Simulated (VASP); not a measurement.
# CdAg (Cmmm) in VASP: notebook, part 2 of 2

VASP 6.6.1.

## Step 3: Single point, PBEsol (strain -0.030 along x and y, -0.015 along z)

Contents of INCAR:

```
SYSTEM = CdAg
PREC = Accurate
ENCUT = 520
EDIFF = 1E-6
ISMEAR = 0
SIGMA = 0.15
LREAL = .FALSE.
LASPH = .TRUE.
NELM = 60
ALGO = Fast
ISIF = 2
LWAVE = .FALSE.
LCHARG = .FALSE.
GGA = PS
NBANDS = 18
```

Contents of KPOINTS:

```
regular mesh
0
G
  18 18 10
  0 0 0
```

Contents of POSCAR:

```
CdAg
1.0
    1.6302029520     -2.3273005039      0.0000000000
    1.6302029520      2.3273005039      0.0000000000
    0.0000000000      0.0000000000      4.6229519761
Cd Ag
1 1
Direct
    0.5000000000      0.5000000000      0.5000000000
    0.0000000000      0.0000000000      0.0000000000
```

Potentials or basis: VASP PAW PBE potentials, release 64 (Cd, Ag).

Started as:

```bash
cat potpaw_PBE.64/Cd/POTCAR potpaw_PBE.64/Ag/POTCAR > POTCAR
mpirun -np 1 vasp_std > vasp.out
```

OUTCAR:

```text
SYSTEM = CdAg
   PREC = Accurate
   ENCUT = 520
   EDIFF = 1E-6
   ISMEAR = 0
   LREAL = .FALSE.
   LASPH = .TRUE.
   NELM = 60
   ISIF = 2
   GGA = PS

 ion  position               nearest neighbor table
   1  0.500  0.500  0.500-   2 2.83   2 2.83   2 2.83   2 2.83   2 3.28   2 3.28   2 3.28   2 3.28

   2  0.000  0.000  0.000-   1 2.83   1 2.83   1 2.83   1 2.83   1 3.28   1 3.28   1 3.28   1 3.28

  LATTYP: Found a base centered orthorhombic cell.
 ALAT       =     3.2604059040
 B/A-ratio  =     1.4276139674
 C/A-ratio  =     1.4179068841

  Lattice vectors:

 A1 = (   1.6302029520,  -2.3273005039,   0.0000000000)
 A2 = (   1.6302029520,   2.3273005039,   0.0000000000)
 A3 = (   0.0000000000,   0.0000000000,   4.6229519761)

Analysis of symmetry for initial positions (statically):
=====================================================================
 Subroutine PRICEL returns:
 Original cell was already a primitive cell.

 Routine SETGRP: Setting up the symmetry group for a
 base centered orthorhombic supercell.

 Subroutine GETGRP returns: Found  8 space group operations
 (whereof  8 operations were pure point group operations)
 out of a pool of  8 trial point group operations.
[... 159 lines left out ...]
  ext. energy  EPLUGINS =         0.00000000
  ---------------------------------------------------
  free energy    TOTEN  =        -4.55940791 eV

  energy without entropy =       -4.55471143  energy(sigma->0) =       -4.55705967

 E-fermi :   6.2268     XC(G=0): -12.3196

 val. band max:        6.2151699612   @ k =   0.3333   0.0000   0.2000
 cond. band min:       6.2473943920   @ k =  -0.4444   0.3333   0.4000
 fundamental gap:      0.0322244307
 Fermi energy:         6.2268045895

 k-point     1 :       0.0000    0.0000    0.0000
  band No.  band energies     occupation
      1      -3.7677      2.00000
      2      -3.6417      2.00000
      3      -2.9743      2.00000
      4      -2.6583      2.00000
      5      -2.5955      2.00000
      6      -2.2940      2.00000
[... 481 lines left out ...]
      5      -2.4556      2.00000
      6      -2.0076      2.00000
[... 10 lines left out ...]
     17      20.4040      0.00000
     18      21.5452      0.00000

 [... further k-points ...]
[... 5 lines left out ...]
  --------------------------------------------------------------------------------------
  -------------------------------------------------------------------------------------
  Total        1.0286301      1.0305730      0.7153031      0.0000000      0.0000000      0.0000000
  in kB       46.9814362     47.0701755     32.6706042      0.0000000      0.0000000      0.0000000
  external PRESSURE =      42.2407386 kB  Pullay stress =       0.0000000 kB

 VOLUME and BASIS-vectors are now :
 -----------------------------------------------------------------------------
  energy-cutoff  :      520.00
  volume of cell :       35.08
      direct lattice vectors                 reciprocal lattice vectors
     1.630202952 -2.327300504  0.000000000     0.306710278 -0.214841186  0.000000000
     1.630202952  2.327300504  0.000000000     0.306710278  0.214841186  0.000000000
     0.000000000  0.000000000  4.622951976     0.000000000  0.000000000  0.216312003

 POSITION                                       TOTAL-FORCE (eV/Angst)
 -----------------------------------------------------------------------------------
      1.63020      0.00000      2.31148         0.000000     -0.000000      0.000000
      0.00000      0.00000      0.00000         0.000000      0.000000      0.000000
 -----------------------------------------------------------------------------------
    total drift:                                0.000000      0.000000     -0.000000

  FREE ENERGIE OF THE ION-ELECTRON SYSTEM (eV)
  ---------------------------------------------------
  free  energy   TOTEN  =        -4.5594079112 eV

  energy  without entropy=       -4.5547114275  energy(sigma->0) =       -4.55705967
```

stdout:

```text
POSCAR found type information on POSCAR CdAg
 POSCAR found :  2 types and       2 ions
 scaLAPACK will be used
 -----------------------------------------------------------------------------
|                                                                             |
|                                                                             |
|     You enforced a specific xc type in the INCAR file but a different       |
|     I HOPE YOU KNOW WHAT YOU ARE DOING!                                     |
|                                                                             |
 -----------------------------------------------------------------------------

 LDA part: xc-table for (Slater+PW92), standard interpolation
 POSCAR, INCAR and KPOINTS ok, starting setup
 FFT: planning ... GRIDC
 FFT: planning ... GRID_SOFT
 FFT: planning ... GRID
 WAVECAR not read
 entering main loop
```

It took 83 s on 1 thread of Intel Xeon 6975P-C (Granite Rapids), shared host; peak memory 0.45 GiB.

What came out:

| Item | Value |
| --- | --- |
| Free energy | -4.5594 eV |
| Pressure | 4.2 GPa |
| Band gap on the k mesh | zero (an odd number of electrons rules out a gap without spin polarisation) |

Stress tensor (GPa, compression positive):
```
4.70 0.00 0.00
0.00 4.71 0.00
0.00 0.00 3.27
```

Caveat: the cell differs from its parent crystal (strain -0.030 along x and y, -0.015 along z); the cell stands under pressure; the PAW data sets were made with another functional, which shifts forces and pressure a little.

## Step 4: Single point, PBEsol (strain -0.015 along x and y, -0.030 along z)

Edit INCAR of step 3 so:

```diff
@@ -3,3 +3,3 @@
 ENCUT = 520
-EDIFF = 1E-6
+EDIFF = 1E-7
 ISMEAR = 0
@@ -8,3 +8,3 @@
 LASPH = .TRUE.
-NELM = 60
+NELM = 100
 ALGO = Fast
```

KPOINTS is that of step 3.

Contents of POSCAR:

```
CdAg
1.0
    1.6554122760     -2.3632896870      0.0000000000
    1.6554122760      2.3632896870      0.0000000000
    0.0000000000      0.0000000000      4.5525516922
Cd Ag
1 1
Direct
    0.5000000000      0.5000000000      0.5000000000
    0.0000000000      0.0000000000      0.0000000000
```

Started as:

```bash
cat potpaw_PBE.64/Cd/POTCAR potpaw_PBE.64/Ag/POTCAR > POTCAR
mpirun -np 1 vasp_std > vasp.out
```

Run time: 91 s. Hardware: 1 thread of Intel Xeon 6975P-C (Granite Rapids), shared host; peak memory 0.45 GiB.

The run converged. Its results:

| Quantity | Value |
| --- | --- |
| Free energy | -4.5699 eV |
| Pressure | 2.6 GPa |
| Band gap on the k mesh | zero (an odd number of electrons rules out a gap without spin polarisation) |

Stress tensor (GPa, compression positive):
```
3.18 0.00 0.00
0.00 0.89 0.00
0.00 0.00 3.80
```

Levels at points of the mesh, in eV from the Fermi level:
| k point | band 9 | band 10 | band 11 | band 12 | band 13 | band 14 | band 15 | band 16 |
| --- | --- | --- | --- | --- | --- | --- | --- | --- |
| (0.00, 0.00, 0.00) | -4.23 | -4.09 | -4.08 | -1.33 | 2.25 | 11.60 | 11.82 | 16.73 |
| (0.50, 0.00, 0.00) | -4.30 | -3.84 | -2.58 | -1.18 | 5.71 | 6.35 | 6.44 | 6.68 |
| (0.50, 0.50, 0.00) | -4.43 | -3.29 | -1.85 | 1.38 | 4.83 | 5.10 | 5.41 | 10.03 |
| (0.00, 0.00, 0.50) | -5.15 | -4.47 | -4.29 | -4.10 | 10.32 | 10.86 | 13.71 | 14.35 |
| (0.50, 0.00, 0.50) | -4.22 | -3.63 | -2.10 | -1.13 | 1.09 | 2.41 | 11.08 | 12.23 |
| (0.50, 0.50, 0.50) | -4.51 | -3.29 | 1.08 | 1.24 | 1.89 | 3.18 | 7.44 | 8.64 |

Caveat: the cell differs from its parent crystal (strain -0.015 along x and y, -0.030 along z); the PAW data sets were made with another functional, which shifts forces and pressure a little.

## Step 5: Single point, PBEsol (strain -0.030 along x and y, +0.030 along z)

Contents of INCAR:

```
SYSTEM = CdAg
PREC     = Accurate       ! precision mode
ENCUT    = 520            ! plane-wave cutoff, eV
EDIFF    = 1E-7           ! SCF threshold, eV
ISMEAR   = 0              ! smearing method
SIGMA    = 0.15           ! smearing width, eV
LREAL    = .FALSE.        ! projectors in reciprocal space
LASPH    = .TRUE.         ! aspherical terms in the spheres
NELM     = 100            ! most SCF steps
ALGO     = Fast           ! electronic algorithm
ISIF     = 2              ! what is computed and relaxed
LWAVE    = .FALSE.        ! write WAVECAR
LCHARG   = .TRUE.         ! write CHGCAR
GGA      = PS             ! functional
LELF     = .TRUE.         ! ELF
LVHAR    = .TRUE.       
NBANDS   = 18             ! bands
```

KPOINTS is that of step 4.

Contents of POSCAR:

```
CdAg
1.0
    1.6302029520     -2.3273005039      0.0000000000
    1.6302029520      2.3273005039      0.0000000000
    0.0000000000      0.0000000000      4.8341528278
Cd Ag
1 1
Direct
    0.5000000000      0.5000000000      0.5000000000
    0.0000000000      0.0000000000      0.0000000000
```

Started as:

```bash
cat potpaw_PBE.64/Cd/POTCAR potpaw_PBE.64/Ag/POTCAR > POTCAR
mpirun -np 1 vasp_std > vasp.out
```

Run time: 98 s. Hardware: 1 thread of Intel Xeon 6975P-C (Granite Rapids), shared host; peak memory 0.46 GiB.

It converged, with:

- Free energy: -4.5539 eV
- Pressure: -0.1 GPa
- Band gap on the k mesh: zero (an odd number of electrons rules out a gap without spin polarisation)

Stress tensor (GPa, compression positive):
```
 0.57  0.00  0.00
 0.00  3.09  0.00
 0.00  0.00 -3.99
```

Levels at points of the mesh, in eV from the Fermi level:
```
           k point  band 10  band 11  band 12  band 13  band 14  band 15
(0.00, 0.00, 0.00)    -3.96    -3.85    -1.77     1.12    12.36    12.78
(0.50, 0.00, 0.00)    -3.59    -2.17    -1.01     4.98     5.78     5.89
(0.50, 0.50, 0.00)    -3.03    -1.49     1.76     4.88     4.88     5.48
(0.00, 0.00, 0.50)    -4.17    -4.09    -3.86     8.53     8.98    14.10
(0.50, 0.00, 0.50)    -3.45    -1.98    -0.88     0.95     2.56    11.13
(0.50, 0.50, 0.50)    -3.03     0.87     1.54     1.95     3.51     7.58
```

Caveat: the cell differs from its parent crystal (strain -0.030 along x and y, +0.030 along z); the stress differs along the axes, from -4 to 3 GPa; the PAW data sets were made with another functional, which shifts forces and pressure a little.

## Step 6: Single point, PBEsol (strain +0.000 along x and y, -0.030 along z)

Contents of INCAR:

```
SYSTEM = CdAg
  ALGO = Fast
  EDIFF = 1E-6
  ENCUT = 520
  GGA = PS
  ISIF = 2
  ISMEAR = 0
  LASPH = .True.
  LCHARG = .False.
  LREAL = .False.
  LWAVE = .False.
  NBANDS = 18
  NELM = 80
  PREC = Accurate
  SIGMA = 0.15
```

Contents of KPOINTS:

```
k-points
0
Gamma
  18 18 10
  0 0 0
```

Contents of POSCAR:

```
CdAg
1.0
    1.6806216000     -2.3992788700      0.0000000000
    1.6806216000      2.3992788700      0.0000000000
    0.0000000000      0.0000000000      4.5525516922
Cd Ag
1 1
Direct
    0.5000000000      0.5000000000      0.5000000000
    0.0000000000      0.0000000000      0.0000000000
```

Potentials or basis: VASP PAW PBE potentials, release 64 (Cd, Ag).

Started as:

```bash
cat potpaw_PBE.64/Cd/POTCAR potpaw_PBE.64/Ag/POTCAR > POTCAR
mpirun -np 1 vasp_std > vasp.out
```

Wall time 91 s (1 thread of Intel Xeon 6975P-C (Granite Rapids), shared host); peak memory 0.47 GiB.

The run converged. Its results:

| Quantity | Value |
| --- | --- |
| Free energy | -4.5728 eV |
| Pressure | -0.3 GPa |
| Band gap on the k mesh | zero (an odd number of electrons rules out a gap without spin polarisation) |

Stress tensor (GPa, compression positive):
```
 0.35  0.00  0.00
 0.00 -2.69  0.00
 0.00  0.00  1.38
```

Levels at points of the mesh, in eV from the Fermi level:
```
           k point  band 9  band 10  band 11  band 12  band 13  band 14  band 15  band 16
(0.00, 0.00, 0.00)   -4.18    -4.06    -4.05    -1.12     2.32    11.32    11.34    16.37
(0.50, 0.00, 0.00)   -4.26    -3.83    -2.61    -1.22     5.70     6.31     6.39     6.61
(0.50, 0.50, 0.00)   -4.38    -3.31    -1.79     1.17     4.64     5.08     5.46     9.60
(0.00, 0.00, 0.50)   -5.00    -4.43    -4.24    -4.07    10.46    10.97    13.41    14.09
(0.50, 0.00, 0.50)   -4.18    -3.63    -1.98    -1.06     0.97     2.24    10.78    11.97
(0.50, 0.50, 0.50)   -4.44    -3.32     1.08     1.11     1.88     2.98     7.24     8.40
```

Caveat: the cell differs from its parent crystal (strain +0.000 along x and y, -0.030 along z); the PAW data sets were made with another functional, which shifts forces and pressure a little.

## Step 7: The runs side by side

| cell | further INCAR settings | gap on the mesh (eV) | pressure (GPa) |
| --- | --- | --- | --- |
| a = 2.841, b = 2.841, c = 4.553 Å, angles 90.0, 90.0, 110.0°, 2 atoms | ALGO = Fast; EDIFF = 1e-06; NBANDS = 18 | none | 6.1 |
| a = 2.841, b = 2.841, c = 4.623 Å, angles 90.0, 90.0, 110.0°, 2 atoms | ALGO = Fast; EDIFF = 1e-06; NBANDS = 18 | none | 4.2 |
| a = 2.885, b = 2.885, c = 4.553 Å, angles 90.0, 90.0, 110.0°, 2 atoms | ALGO = Fast; EDIFF = 1e-07; NBANDS = 18 | none | 2.6 |
| a = 2.841, b = 2.841, c = 4.834 Å, angles 90.0, 90.0, 110.0°, 2 atoms | ALGO = Fast; EDIFF = 1e-07; NBANDS = 18 | none | -0.1 |
| a = 2.929, b = 2.929, c = 4.553 Å, angles 90.0, 90.0, 110.0°, 2 atoms | ALGO = Fast; EDIFF = 1e-06; NBANDS = 18 | none | -0.3 |

Alike in all rows: task single point; level PBEsol; potentials or basis VASP PAW PBE potentials, release 64 (Cd, Ag); no spin polarisation; k mesh 18 × 18 × 10; cutoff (eV) 520; smearing gaussian 0.15 eV.

Caveats: the PAW data sets were made with another functional, which shifts forces and pressure a little; the cell stands under pressure (at least some runs); the stress differs along the axes, from -4 to 3 GPa (at least some runs).

Total energies depend on the potentials used, so only differences within one code and one set of settings carry meaning.

The gap in the log of VASP goes by the Fermi energy; the results here count the filled bands.